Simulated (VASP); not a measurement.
# Si (P6/mmm) in VASP: further runs

The runs below take Si through single point, with r2SCAN.

Program: VASP 6.6.1. These are calculated values, not measurements. Logs are shortened: lines on timing, memory, paths and dates and some standing lists are left out, and cuts for length are marked.

## 1. The crystal as given

It takes space group P6/mmm (No. 191, hexagonal). Conventional cell: a = 2.527 Å, b = 2.527 Å, c = 2.373 Å, α = 90.00°, β = 90.00°, γ = 120.00°. Si (site symmetry 6/mmm) is surrounded by 8 Si at 2.37 to 2.53 Å.

This isn't the form of Si at room conditions, which is diamond.

## 2. Single point, r2SCAN

Contents of POSCAR:

```
Si
1.0
    2.5270000000      0.0000000000      0.0000000000
   -1.2635000000      2.1884462000      0.0000000000
    0.0000000000      0.0000000000      2.3730000000
Si
1
Direct
    0.0000000000      0.0000000000      0.0000000000
```

Contents of INCAR.step1:

```
ALGO = Normal
EDIFF = 1E-4
ENCUT = 520
GGA = PE
ISMEAR = -1
LASPH = True
LCHARG = False
LREAL = False
LWAVE = True
NBANDS = 8
NELM = 80
PREC = Accurate
SIGMA = 0.05
```

Contents of INCAR.step2:

```
ALGO = Normal
EDIFF = 1E-6
ENCUT = 520
ISIF = 2
ISMEAR = -1
ISTART = 1
LASPH = True
LCHARG = False
LMIXTAU = True
LREAL = False
LWAVE = False
METAGGA = R2SCAN
NBANDS = 8
NELM = 80
PREC = Accurate
SIGMA = 0.05
```

Contents of KPOINTS:

```
k-points
0
Gamma
  13 13 12
```

Potentials or basis: VASP PAW PBE potentials, release 64 (Si).

On the command line:

```sh
cat potpaw_PBE.64/Si/POTCAR > POTCAR
cp INCAR.step1 INCAR
mpirun -np 1 vasp_std > vasp.out
cp INCAR.step2 INCAR
mpirun -np 1 vasp_std > vasp.out
```

OUTCAR:

```text
EDIFF = 1E-6
   ENCUT = 520
   ISIF = 2
   ISMEAR = -1
   ISTART = 1
   LASPH = True
   LREAL = False
   METAGGA = R2SCAN
   NELM = 80
   PREC = Accurate

 ion  position               nearest neighbor table
   1  0.000  0.000  0.000-

  LATTYP: Found a hexagonal cell.
 ALAT       =     2.5270000000
 C/A-ratio  =     0.9390581717

  Lattice vectors:

 A1 = (   2.5270000000,   0.0000000000,   0.0000000000)
 A2 = (  -1.2635000000,   2.1884462000,   0.0000000000)
 A3 = (   0.0000000000,   0.0000000000,   2.3730000000)

Analysis of symmetry for initial positions (statically):
=====================================================================
 Subroutine PRICEL returns:
 Original cell was already a primitive cell.

 Routine SETGRP: Setting up the symmetry group for a
 hexagonal supercell.

 Subroutine GETGRP returns: Found 24 space group operations
 (whereof 24 operations were pure point group operations)
 out of a pool of 24 trial point group operations.

The static configuration has the point symmetry D_6h.

Analysis of symmetry for dynamics (positions and initial velocities):
=====================================================================
 Subroutine PRICEL returns:
 Original cell was already a primitive cell.

 Routine SETGRP: Setting up the symmetry group for a
 hexagonal supercell.

 Subroutine GETGRP returns: Found 24 space group operations
 (whereof 24 operations were pure point group operations)
 out of a pool of 24 trial point group operations.

The dynamic configuration has the point symmetry D_6h.

 Subroutine INISYM returns: Found 24 space group operations
 (whereof 24 operations are pure point group operations),
 and found     1 'primitive' translations

----------------------------------------------------------------------------------------

                                     Primitive cell

  volume of cell :      13.1232

  direct lattice vectors                    reciprocal lattice vectors
     2.527000000  0.000000000  0.000000000     0.395726157  0.228472603  0.000000000
    -1.263500000  2.188446200  0.000000000     0.000000000  0.456945206  0.000000000
     0.000000000  0.000000000  2.373000000     0.000000000  0.000000000  0.421407501

  length of vectors
     2.527000000  2.527000004  2.373000000     0.456945207  0.456945206  0.421407501

  position of ions in fractional coordinates (direct lattice)
     0.000000000  0.000000000  0.000000000

  ion indices of the primitive-cell ions
   primitive index   ion index
                 1           1

----------------------------------------------------------------------------------------

 KPOINTS: k-points

Automatic generation of k-mesh.
 Grid dimensions read from file:
 generate k-points for:   13   13   12

 Generating k-lattice:

  Cartesian coordinates                     Fractional coordinates (reciprocal lattice)
     0.030440474  0.017574816  0.000000000     0.076923077  0.000000000  0.000000000
     0.000000000  0.035149631  0.000000000     0.000000000  0.076923077  0.000000000
     0.000000000  0.000000000  0.035117292     0.000000000  0.000000000  0.083333333

  Length of vectors
     0.035149631  0.035149631  0.035117292

  Shift w.r.t. Gamma in fractional coordinates (k-lattice)
     0.000000000  0.000000000  0.000000000

 Subroutine IBZKPT returns following result:
 ===========================================

 Found    147 irreducible k-points:

 Following reciprocal coordinates:
            Coordinates               Weight
  0.000000  0.000000  0.000000      1.000000
  0.076923 -0.000000  0.000000      6.000000
  0.153846 -0.000000  0.000000      6.000000
  0.230769  0.000000  0.000000      6.000000
  0.307692 -0.000000  0.000000      6.000000
  0.384615  0.000000  0.000000      6.000000
[... 16 lines left out ...]
  0.076923 -0.000000  0.083333     12.000000
  0.153846 -0.000000  0.083333     12.000000
 [... further k-points ...]
   k-points           NKPTS =    147   k-points in BZ     NKDIM =    147   number of bands    NBANDS=      8
   number of dos      NEDOS =    301   number of ions     NIONS =      1
   total plane-waves  NPLWV =   7200
   dimension x,y,z NGX =    20 NGY =   20 NGZ =   18
   dimension x,y,z NGXF=    40 NGYF=   40 NGZF=   36
   ions per type =               1
   NGX,Y,Z   is equivalent  to a cutoff of  13.16, 13.16, 12.61 a.u.
   NGXF,Y,Z  is equivalent  to a cutoff of  26.32, 26.32, 25.22 a.u.
 SYSTEM =  unknown system
   PREC   = accura    normal or accurate (medium, high low for compatibility)
   ISTART =      1    job   : 0-new  1-cont  2-samecut
   ICHARG =      0    charge: 1-file 2-atom 10-const
   ISPIN  =      1    spin polarized calculation?
   LNONCOLLINEAR =      F non collinear calculations
   LSORBIT =      F    spin-orbit coupling
   LASPH  =      T    aspherical Exc in radial PAW
   ENCUT  =  520.0 eV  38.22 Ry    6.18 a.u.   4.70  4.70  4.41*2*pi/ulx,y,z
   NELM   =     80;   NELMIN=  2; NELMDL=  0     # of ELM steps
   EDIFF  = 0.1E-05   stopping-criterion for ELM
   LREAL  =      F    real-space projection
   EDIFFG = 0.1E-04   stopping-criterion for IOM
   NSW    =      0    number of steps for IOM
   IBRION =     -1    ionic relax: 0-MD 1-quasi-New 2-CG
   NFREE  =      0    steps in history (QN), initial steepest desc. (CG)
   ISIF   =      2    stress and relaxation
   ISYM   =      2    0-nonsym 1-usesym 2-fastsym
   POTIM  = 0.5000    time-step for ionic-motion
   TEBEG  =    0.0;   TEEND  =   0.0 temperature during run
   PSTRESS=    0.0 pullay stress
   NELECT =       4.0000    total number of electrons
   NUPDOWN=      -1.0000    fix difference up-down
   EMIN   =  10.00;   EMAX   =-10.00  energy-range for DOS
   EFERMI =   0.00;   METHOD = LEGACY
   ISMEAR =    -1;   SIGMA  =   0.05  broadening in eV -4-tet -1-fermi 0-gaus
   EFERMI_NEDOS =   21; number of points for ismear=-14 and -15
   IALGO  =     38    algorithm
   IMIX   =      4    mixing-type and parameters
     AMIX     =   0.40;   BMIX     =  1.00
     AMIX_MAG =   1.60;   BMIX_MAG =  1.00
  volume/ion in A,a.u.               =      13.12        88.56
  Fermi-wavevector in a.u.,A,eV,Ry     =   1.101747  2.082000 16.515384  1.213846
  Thomas-Fermi vector in A             =   2.238179
   LORBIT       =      0    0 simple, 1 ext, 2 COOP (PROOUT), +10 PAW based schemes
   METAGGA = R2SCAN    functional components
   LHFCALC =     F    Hartree Fock is set to
   AEXX    =    0.0000 exact exchange contribution
   IVDW    =     0    specifies the selected vdW correction
   LEPSILON=     F    determine dielectric tensor
   LRPA    =     F    only Hartree local field effects (RPA)
 non-spin polarized calculation
  energy-cutoff  :      520.00
  volume of cell :       13.12
 maximum number of plane-waves:       369
 NGX is ok and might be reduce to    20
   NGX =  9   NGY =  9   NGZ =  9

 number of electron       4.0000000 magnetization

 Free energy of the ion-electron system (eV)
  ---------------------------------------------------
  ext. energy  EPLUGINS =         0.00000000
  ---------------------------------------------------
  free energy    TOTEN  =        -8.23106530 eV

  energy without entropy =       -8.22689212  energy(sigma->0) =       -8.22897871

 E-fermi :  11.2470     XC(G=0): -12.1739

 val. band max:       11.2043293360   @ k =   0.4615   0.0000   0.4167
 cond. band min:      11.2533679842   @ k =   0.3077   0.2308   0.3333
 fundamental gap:      0.0490386482
 Fermi energy:        11.2469751725

 k-point     1 :       0.0000    0.0000    0.0000
  band No.  band energies     occupation
      1      -4.7831      2.00000
      2      19.2064      0.00000
      3      20.5851      0.00000
      4      23.5975      0.00000
      5      23.5975      0.00000
      6      24.6813      0.00000
      7      24.6813      0.00000
      8      30.6356      0.00000

 k-point     2 :       0.0769   -0.0000    0.0000
  band No.  band energies     occupation
      1      -4.5938      2.00000
      2      18.6337      0.00000
      3      20.7445      0.00000
      4      21.7754      0.00000
      5      22.1214      0.00000
      6      25.2289      0.00000
      7      26.4810      0.00000
      8      32.5703      0.00000

 k-point     3 :       0.1538   -0.0000    0.0000
  band No.  band energies     occupation
      1      -4.0270      2.00000
      2      16.3357      0.00000
      3      20.2866      0.00000
      4      20.5317      0.00000
      5      21.2225      0.00000
      6      25.5637      0.00000
      7      29.0358      0.00000
      8      35.6902      0.00000

 k-point     4 :       0.2308    0.0000    0.0000
  band No.  band energies     occupation
      1      -3.0861      2.00000
      2      13.1307      0.00000
      3      19.2461      0.00000
      4      19.5171      0.00000
      5      22.0178      0.00000
      6      26.1892      0.00000
      7      31.9073      0.00000
      8      35.8416      0.00000

 k-point     5 :       0.3077   -0.0000    0.0000
  band No.  band energies     occupation
      1      -1.7768      2.00000
      2       9.9343      2.00000
      3      18.2801      0.00000
      4      18.9027      0.00000
      5      23.1262      0.00000
      6      27.2788      0.00000
      7      33.2278      0.00000
      8      35.0242      0.00000

 k-point     6 :       0.3846    0.0000    0.0000
  band No.  band energies     occupation
      1      -0.1072      2.00000
      2       6.9639      2.00000
      3      17.6362      0.00000
      4      18.4412      0.00000
      5      24.5344      0.00000
      6      28.7949      0.00000
      7      30.7425      0.00000
      8      35.4932      0.00000

 k-point     7 :       0.4615    0.0000    0.0000
  band No.  band energies     occupation
      1       1.9077      2.00000
      2       4.2899      2.00000
      3      17.3142      0.00000
      4      18.1938      0.00000
      5      26.1581      0.00000
      6      28.5616      0.00000
      7      30.5677      0.00000
      8      33.3185      0.00000

 k-point     8 :       0.0769    0.0769    0.0000
  band No.  band energies     occupation
      1      -4.2157      2.00000
      2      17.4139      0.00000
      3      19.2533      0.00000
      4      21.0633      0.00000
      5      22.0410      0.00000
      6      25.7686      0.00000
      7      27.7747      0.00000
      8      35.4275      0.00000

 k-point     9 :       0.1538    0.0769    0.0000
  band No.  band energies     occupation
      1      -3.4618      2.00000
      2      14.8416      0.00000
      3      17.2196      0.00000
      4      21.6999      0.00000
      5      21.9802      0.00000
      6      26.2170      0.00000
      7      29.8351      0.00000
      8      37.0352      0.00000

 k-point    10 :       0.2308    0.0769    0.0000
  band No.  band energies     occupation
      1      -2.3367      2.00000
      2      11.6362      0.00083
      3      16.0416      0.00000
      4      21.7060      0.00000
      5      22.6520      0.00000
      6      26.9353      0.00000
      7      32.5295      0.00000
      8      34.5614      0.00000
[... 78 lines left out ...]
 k-point    18 :       0.2308    0.2308    0.0000
  band No.  band energies     occupation
      1       0.2626      2.00000
      2       9.4065      2.00000
      3       9.8209      2.00000
      4      24.8430      0.00000
      5      25.6443      0.00000
      6      29.4896      0.00000
      7      32.1839      0.00000
      8      33.2708      0.00000

 k-point    19 :       0.3077    0.2308    0.0000
  band No.  band energies     occupation
      1       2.0959      2.00000
      2       6.7858      2.00000
      3       9.1057      2.00000
      4      26.3354      0.00000
      5      26.6469      0.00000
      6      30.5032      0.00000
      7      30.9287      0.00000
      8      33.1206      0.00000

 k-point    20 :       0.3846    0.2308    0.0000
  band No.  band energies     occupation
      1       4.1263      2.00000
      2       4.4317      2.00000
      3       8.9261      2.00000
      4      26.9279      0.00000
      5      27.5175      0.00000
      6      29.1663      0.00000
      7      32.1750      0.00000
      8      32.8353      0.00000

 k-point    21 :       0.3077    0.3077    0.0000
  band No.  band energies     occupation
      1       4.0840      2.00000
      2       6.3058      2.00000
      3       6.5896      2.00000
      4      27.6937      0.00000
      5      28.3290      0.00000
      6      30.1560      0.00000
      7      31.2542      0.00000
      8      32.5382      0.00000

 k-point    22 :       0.0000    0.0000    0.0833
  band No.  band energies     occupation
      1      -4.5966      2.00000
      2      16.3669      0.00000
      3      23.3536      0.00000
      4      23.7418      0.00000
      5      23.7418      0.00000
      6      24.8321      0.00000
      7      24.8321      0.00000
      8      30.8143      0.00000

 k-point    23 :       0.0769   -0.0000    0.0833
  band No.  band energies     occupation
      1      -4.4075      2.00000
      2      16.3667      0.00000
      3      21.0851      0.00000
      4      22.2720      0.00000
      5      23.4510      0.00000
      6      25.7587      0.00000
      7      26.6234      0.00000
      8      32.7439      0.00000

 k-point    24 :       0.1538   -0.0000    0.0833
  band No.  band energies     occupation
      1      -3.8412      2.00000
      2      15.7785      0.00000
      3      18.5219      0.00000
      4      20.6856      0.00000
      5      22.6677      0.00000
      6      26.8105      0.00000
      7      29.1678      0.00000
      8      35.4610      0.00000

 [... further k-points ...]
[... 5 lines left out ...]
  --------------------------------------------------------------------------------------
  -------------------------------------------------------------------------------------
  Total        1.3892497      1.3892497      1.9008364      0.0000000      0.0000000      0.0000000
  in kB      169.6102294    169.6102301    232.0686397      0.0000000      0.0000000      0.0000000
  external PRESSURE =     190.4296997 kB  Pullay stress =       0.0000000 kB

 VOLUME and BASIS-vectors are now :
 -----------------------------------------------------------------------------
  energy-cutoff  :      520.00
  volume of cell :       13.12
      direct lattice vectors                 reciprocal lattice vectors
     2.527000000  0.000000000  0.000000000     0.395726157  0.228472603  0.000000000
    -1.263500000  2.188446200  0.000000000     0.000000000  0.456945206  0.000000000
     0.000000000  0.000000000  2.373000000     0.000000000  0.000000000  0.421407501

 POSITION                                       TOTAL-FORCE (eV/Angst)
 -----------------------------------------------------------------------------------
      0.00000      0.00000      0.00000         0.000000      0.000000      0.000000
 -----------------------------------------------------------------------------------
    total drift:                                0.000000      0.000000      0.000000

  FREE ENERGIE OF THE ION-ELECTRON SYSTEM (eV)
  ---------------------------------------------------
  free  energy   TOTEN  =        -8.2310652980 eV

  energy  without entropy=       -8.2268921245  energy(sigma->0) =       -8.22897871
```

Run time: 20 s. Hardware: 1 thread of Intel Xeon 6975P-C (Granite Rapids), shared host; peak memory 0.12 GiB.

What came out:

* Free energy: -8.2311 eV
* Pressure: 19.0 GPa
* Band gap on the k mesh: none (metal or under the smearing width)

Caveat: so large a pressure means that the cell lies far from this level's equilibrium, or that cutoff or potentials fall short; the potentials were made for another functional, which shifts forces and pressure.

## 3. Single point, r2SCAN

This run uses another cell than the first one, of 13.47 Å³/atom, 1.027 times its volume.

Contents of POSCAR:

```
Si
1.0
    2.5492654644      0.0000000000      0.0000000000
   -1.2746327322      2.2077286579      0.0000000000
    0.0000000000      0.0000000000      2.3939085663
Si
1
Direct
    0.0000000000      0.0000000000      0.0000000000
```

Contents of INCAR.step1:

```
SYSTEM = Si
PREC = Accurate ; ENCUT = 520
ISMEAR = -1 ; SIGMA = 0.05
LREAL = .False. ; LASPH = .True.
NELM = 60 ; NBANDS = 8
GGA = PE ; ALGO = Normal
EDIFF = 1E-4 ; LWAVE = .True.
LCHARG = .False.
```

Contents of INCAR.step2:

```
SYSTEM = Si
PREC = Accurate ; ENCUT = 520
EDIFF = 1E-6 ; ISMEAR = -1
SIGMA = 0.05 ; LREAL = .False.
LASPH = .True. ; NELM = 60
ALGO = Normal ; ISIF = 2
LWAVE = .False. ; LCHARG = .False.
METAGGA = R2SCAN ; LMIXTAU = .True.
NBANDS = 8 ; ISTART = 1
```

Contents of KPOINTS:

```
Automatic mesh
0
Gamma
  13 13 12
  0 0 0
```

Potentials or basis: VASP PAW PBE potentials, release 64 (Si).

On the command line:

```sh
cat potpaw_PBE.64/Si/POTCAR > POTCAR
cp INCAR.step1 INCAR
mpirun -np 1 vasp_std > vasp.out
cp INCAR.step2 INCAR
mpirun -np 1 vasp_std > vasp.out
```

Wall time 20 s (1 thread of Intel Xeon 6975P-C (Granite Rapids), shared host); peak memory 0.12 GiB.

Results (log left out):

```
Free energy            : -8.2674 eV
Pressure               : 14.3 GPa
Band gap on the k mesh : none (metal or under the smearing width)
```

Stress tensor (GPa, compression positive):
```
12.47  0.00  0.00
 0.00 12.47  0.00
 0.00  0.00 17.93
```

Levels at points of the mesh, in eV from the Fermi level:
```tsv
k point	band 1	band 2	band 3	band 4	band 5
(0.00, 0.00, 0.00)	-15.77	7.94	9.13	12.02	12.02
(0.00, 0.00, 0.50)	-10.11	-8.26	16.44	16.44	16.55
```

Caveat: the PAW data sets were made with another functional, which shifts forces and pressure a little.
